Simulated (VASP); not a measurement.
# NaAlO3 (P1) in VASP: a series of runs

Runs on NaAlO3. Level: PBEsol. Tasks: single point.

Program: VASP 6.6.1. These are calculated values, not measurements. Logs are shortened: lines on timing, memory, paths and dates and some standing lists are left out, and cuts for length are marked.

### 1 The cell of the first run

The typed cell holds 5 atoms: a = 3.754 Å, b = 3.754 Å, c = 3.754 Å, α = 90.00°, β = 90.00°, γ = 90.00°.

### 2 Single point, PBEsol

INCAR

```
PREC = Accurate
ENCUT = 600
EDIFF = 1E-6
ISMEAR = -1
SIGMA = 0.1
LREAL = F
LASPH = T
NELM = 120
ALGO = Normal
ISIF = 2
LWAVE = F
LCHARG = F
GGA = PS
NBANDS = 22
GGA_COMPAT = F
```

KPOINTS

```
regular mesh
0
Gamma
  4 4 4
```

POSCAR

```
NaAlO3
1.0
    3.7543800000      0.0000000000      0.0000000000
    0.0000000000      3.7543800000      0.0000000000
    0.0000000000      0.0000000000      3.7543800000
Na Al O
1 1 3
Direct
    0.9948100000      0.9953300000      0.0038328887
    0.5214300000      0.5066600000      0.5264200000
    0.5179500000      0.5023000000      0.9981300000
    0.4822700000      0.0146800000      0.4903300000
    0.0111600000      0.4999600000      0.4957600000
```

Potentials or basis: VASP PAW PBE potentials, release 64 (Na_pv, Al, O).

Started as:

```bash
> cat potpaw_PBE.64/Na_pv/POTCAR potpaw_PBE.64/Al/POTCAR potpaw_PBE.64/O/POTCAR > POTCAR
> mpirun -np 1 vasp_std > vasp.out
```

OUTCAR:

```text
PREC = Accurate
   ENCUT = 600
   EDIFF = 1E-6
   ISMEAR = -1
   LREAL = F
   LASPH = T
   NELM = 120
   ISIF = 2
   GGA = PS

 ion  position               nearest neighbor table
   1  0.995  0.995  0.004-
   2  0.521  0.507  0.526-   3 1.77   5 1.84   4 1.86   4 1.92   5 1.92   3 1.98
   3  0.518  0.502  0.998-   2 1.77   2 1.98
   4  0.482  0.015  0.490-   2 1.86   2 1.92
   5  0.011  0.500  0.496-   2 1.84   2 1.92

  LATTYP: Found a simple cubic cell.
 ALAT       =     3.7543800000

  Lattice vectors:

 A1 = (   3.7543800000,   0.0000000000,   0.0000000000)
 A2 = (   0.0000000000,   3.7543800000,   0.0000000000)
 A3 = (   0.0000000000,   0.0000000000,   3.7543800000)

Analysis of symmetry for initial positions (statically):
=====================================================================
 Subroutine PRICEL returns:
 Original cell was already a primitive cell.

 Routine SETGRP: Setting up the symmetry group for a
 simple cubic supercell.

 Subroutine GETGRP returns: Found  1 space group operations
 (whereof  1 operations were pure point group operations)
 out of a pool of 48 trial point group operations.

The static configuration has the point symmetry C_1 .

Analysis of symmetry for dynamics (positions and initial velocities):
=====================================================================
 Subroutine PRICEL returns:
 Original cell was already a primitive cell.

 Routine SETGRP: Setting up the symmetry group for a
 simple cubic supercell.

 Subroutine GETGRP returns: Found  1 space group operations
 (whereof  1 operations were pure point group operations)
 out of a pool of 48 trial point group operations.

The dynamic configuration has the point symmetry C_1 .

 Subroutine INISYM returns: Found  1 space group operations
 (whereof  1 operations are pure point group operations),
 and found     1 'primitive' translations

----------------------------------------------------------------------------------------

                                     Primitive cell

  volume of cell :      52.9194

  direct lattice vectors                    reciprocal lattice vectors
     3.754380000  0.000000000  0.000000000     0.266355563  0.000000000  0.000000000
     0.000000000  3.754380000  0.000000000     0.000000000  0.266355563  0.000000000
     0.000000000  0.000000000  3.754380000     0.000000000  0.000000000  0.266355563

  length of vectors
     3.754380000  3.754380000  3.754380000     0.266355563  0.266355563  0.266355563

  position of ions in fractional coordinates (direct lattice)
[... 88 lines left out ...]
   NSW    =      0    number of steps for IOM
   IBRION =     -1    ionic relax: 0-MD 1-quasi-New 2-CG
   NFREE  =      0    steps in history (QN), initial steepest desc. (CG)
   ISIF   =      2    stress and relaxation
   ISYM   =      2    0-nonsym 1-usesym 2-fastsym
   POTIM  = 0.5000    time-step for ionic-motion
   TEBEG  =    0.0;   TEEND  =   0.0 temperature during run
   PSTRESS=    0.0 pullay stress
   NELECT =      28.0000    total number of electrons
   NUPDOWN=      -1.0000    fix difference up-down
   EMIN   =  10.00;   EMAX   =-10.00  energy-range for DOS
   EFERMI =   0.00;   METHOD = LEGACY
   ISMEAR =    -1;   SIGMA  =   0.10  broadening in eV -4-tet -1-fermi 0-gaus
   EFERMI_NEDOS =   21; number of points for ismear=-14 and -15
   IALGO  =     38    algorithm
   IMIX   =      4    mixing-type and parameters
     AMIX     =   0.40;   BMIX     =  1.00
     AMIX_MAG =   1.60;   BMIX_MAG =  1.00
  volume/ion in A,a.u.               =      10.58        71.42
  Fermi-wavevector in a.u.,A,eV,Ry     =   1.324106  2.502197 23.854490  1.753256
  Thomas-Fermi vector in A             =   2.453665
   LORBIT       =      0    0 simple, 1 ext, 2 COOP (PROOUT), +10 PAW based schemes
   GGA     = PS    functional components
   LHFCALC =     F    Hartree Fock is set to
   AEXX    =    0.0000 exact exchange contribution
   IVDW    =     0    specifies the selected vdW correction
   LEPSILON=     F    determine dielectric tensor
   LRPA    =     F    only Hartree local field effects (RPA)
 non-spin polarized calculation
  energy-cutoff  :      600.00
  volume of cell :       52.92
 maximum number of plane-waves:      1791
 NGX is ok and might be reduce to    30
   NGX = 15   NGY = 15   NGZ = 15

 number of electron      28.0000001 magnetization

 Free energy of the ion-electron system (eV)
  ---------------------------------------------------
  ext. energy  EPLUGINS =         0.00000000
  ---------------------------------------------------
  free energy    TOTEN  =       -29.54216454 eV

  energy without entropy =      -29.34156284  energy(sigma->0) =      -29.44186369

 E-fermi :   2.0219     XC(G=0): -10.5783

 val. band max:        2.0145707018   @ k =  -0.2500   0.2500   0.5000
 cond. band min:       2.0220639762   @ k =   0.5000  -0.2500   0.2500
 fundamental gap:      0.0074932745
 Fermi energy:         2.0219024154

 k-point     1 :       0.0000    0.0000    0.0000
  band No.  band energies     occupation
      1     -18.6529      2.00000
      2     -18.6507      2.00000
      3     -18.6499      2.00000
      4     -15.9909      2.00000
      5     -13.6697      2.00000
      6     -13.6269      2.00000
[... 589 lines left out ...]
     21      16.2062      0.00000
     22      16.8984      0.00000

 [... further k-points ...]

------------------------ aborting loop because EDIFF is reached ----------------------------------------

  FORCE on cell =-STRESS in cart. coord.  units (eV):
  Direction    XX          YY          ZZ          XY          YZ          ZX
  --------------------------------------------------------------------------------------
  -------------------------------------------------------------------------------------
  Total       -1.4929474     -1.6319720     -0.4917775      0.1528587      0.0702141     -0.0907525
  in kB      -45.2002038    -49.4092891    -14.8889667      4.6279221      2.1257899     -2.7476070
  external PRESSURE =     -36.4994866 kB  Pullay stress =       0.0000000 kB

 VOLUME and BASIS-vectors are now :
 -----------------------------------------------------------------------------
  energy-cutoff  :      600.00
  volume of cell :       52.92
      direct lattice vectors                 reciprocal lattice vectors
     3.754380000  0.000000000  0.000000000     0.266355563  0.000000000  0.000000000
     0.000000000  3.754380000  0.000000000     0.000000000  0.266355563  0.000000000
     0.000000000  0.000000000  3.754380000     0.000000000  0.000000000  0.266355563

 POSITION                                       TOTAL-FORCE (eV/Angst)
 -----------------------------------------------------------------------------------
      3.73489      3.73685      0.01439         0.149280      0.079647      0.097907
      1.95765      1.90219      1.97638        -0.843336      0.228166     -1.942877
      1.94458      1.88583      3.74736        -0.011196      0.167751      1.352210
      1.81062      0.05511      1.84089         0.501580     -0.676182      0.285720
      0.04190      1.87704      1.86127         0.203673      0.200619      0.207041
 -----------------------------------------------------------------------------------
    total drift:                               -0.000495     -0.000802      0.000502

  FREE ENERGIE OF THE ION-ELECTRON SYSTEM (eV)
  ---------------------------------------------------
  free  energy   TOTEN  =       -29.5421645420 eV

  energy  without entropy=      -29.3415628360  energy(sigma->0) =      -29.44186369
```

OSZICAR:

```text
N       E                     dE             d eps       ncg     rms          rms(c)
DAV:   1     0.245392713699E+03    0.24539E+03   -0.15476E+04  1584   0.154E+03
DAV:   2    -0.127981903476E+02   -0.25819E+03   -0.24472E+03  1928   0.405E+02
DAV:   3    -0.308447318072E+02   -0.18047E+02   -0.17750E+02  1884   0.103E+02
DAV:   4    -0.311769699269E+02   -0.33224E+00   -0.33157E+00  1998   0.147E+01
DAV:   5    -0.311837257682E+02   -0.67558E-02   -0.67552E-02  1870   0.211E+00    0.769E+00
DAV:   6    -0.297056676157E+02    0.14781E+01   -0.45632E+00  2000   0.224E+01    0.432E+00
DAV:   7    -0.299855576826E+02   -0.27989E+00   -0.57947E+00  2194   0.882E+00    0.595E+00
DAV:   8    -0.295692501667E+02    0.41631E+00   -0.10658E+00  2210   0.557E+00    0.200E+00
DAV:   9    -0.295762256294E+02   -0.69755E-02   -0.45025E-01  1922   0.274E+00    0.203E+00
DAV:  10    -0.295676293034E+02    0.85963E-02   -0.21103E-01  2072   0.230E+00    0.186E+00
DAV:  11    -0.295421801800E+02    0.25449E-01   -0.19456E-01  2080   0.164E+00    0.357E-01
DAV:  12    -0.295423050128E+02   -0.12483E-03   -0.61292E-03  1764   0.492E-01    0.173E-01
DAV:  13    -0.295421649059E+02    0.14011E-03   -0.92256E-04  2026   0.156E-01    0.441E-02
DAV:  14    -0.295421700597E+02   -0.51538E-05   -0.11235E-04  1880   0.649E-02    0.280E-02
DAV:  15    -0.295421641849E+02    0.58748E-05   -0.28279E-05  1940   0.259E-02    0.377E-03
DAV:  16    -0.295421645420E+02   -0.35703E-06   -0.31798E-06  1634   0.120E-02
   1 F= -.29542165E+02 E0= -.29441864E+02  d E =-.200602E+00
```

Wall time 78 s (1 thread of Intel Xeon 8481C, shared host); peak memory 0.19 GiB.

What came out:

```
Free energy            : -29.5422 eV
Pressure               : -3.6 GPa
Largest force          : 2.130 eV/Å
Band gap on the k mesh : zero (bands 14 and 15 overlap by 0.94 eV)
```

Forces in eV/Å, atoms in the order of the input:
```
Na   0.149  0.080  0.098
Al  -0.843  0.228 -1.943
O   -0.011  0.168  1.352
O    0.502 -0.676  0.286
O    0.204  0.201  0.207
```

Stress tensor (GPa, compression positive):
```
-4.52  0.46 -0.27
 0.46 -4.94  0.21
-0.27  0.21 -1.49
```

Caveat: the k points lie up to 0.42 Å⁻¹ apart, too coarse for converged energies and pressures of a metal; the PAW data sets were made with another functional, which shifts forces and pressure a little.

[end of part 1 of 2]
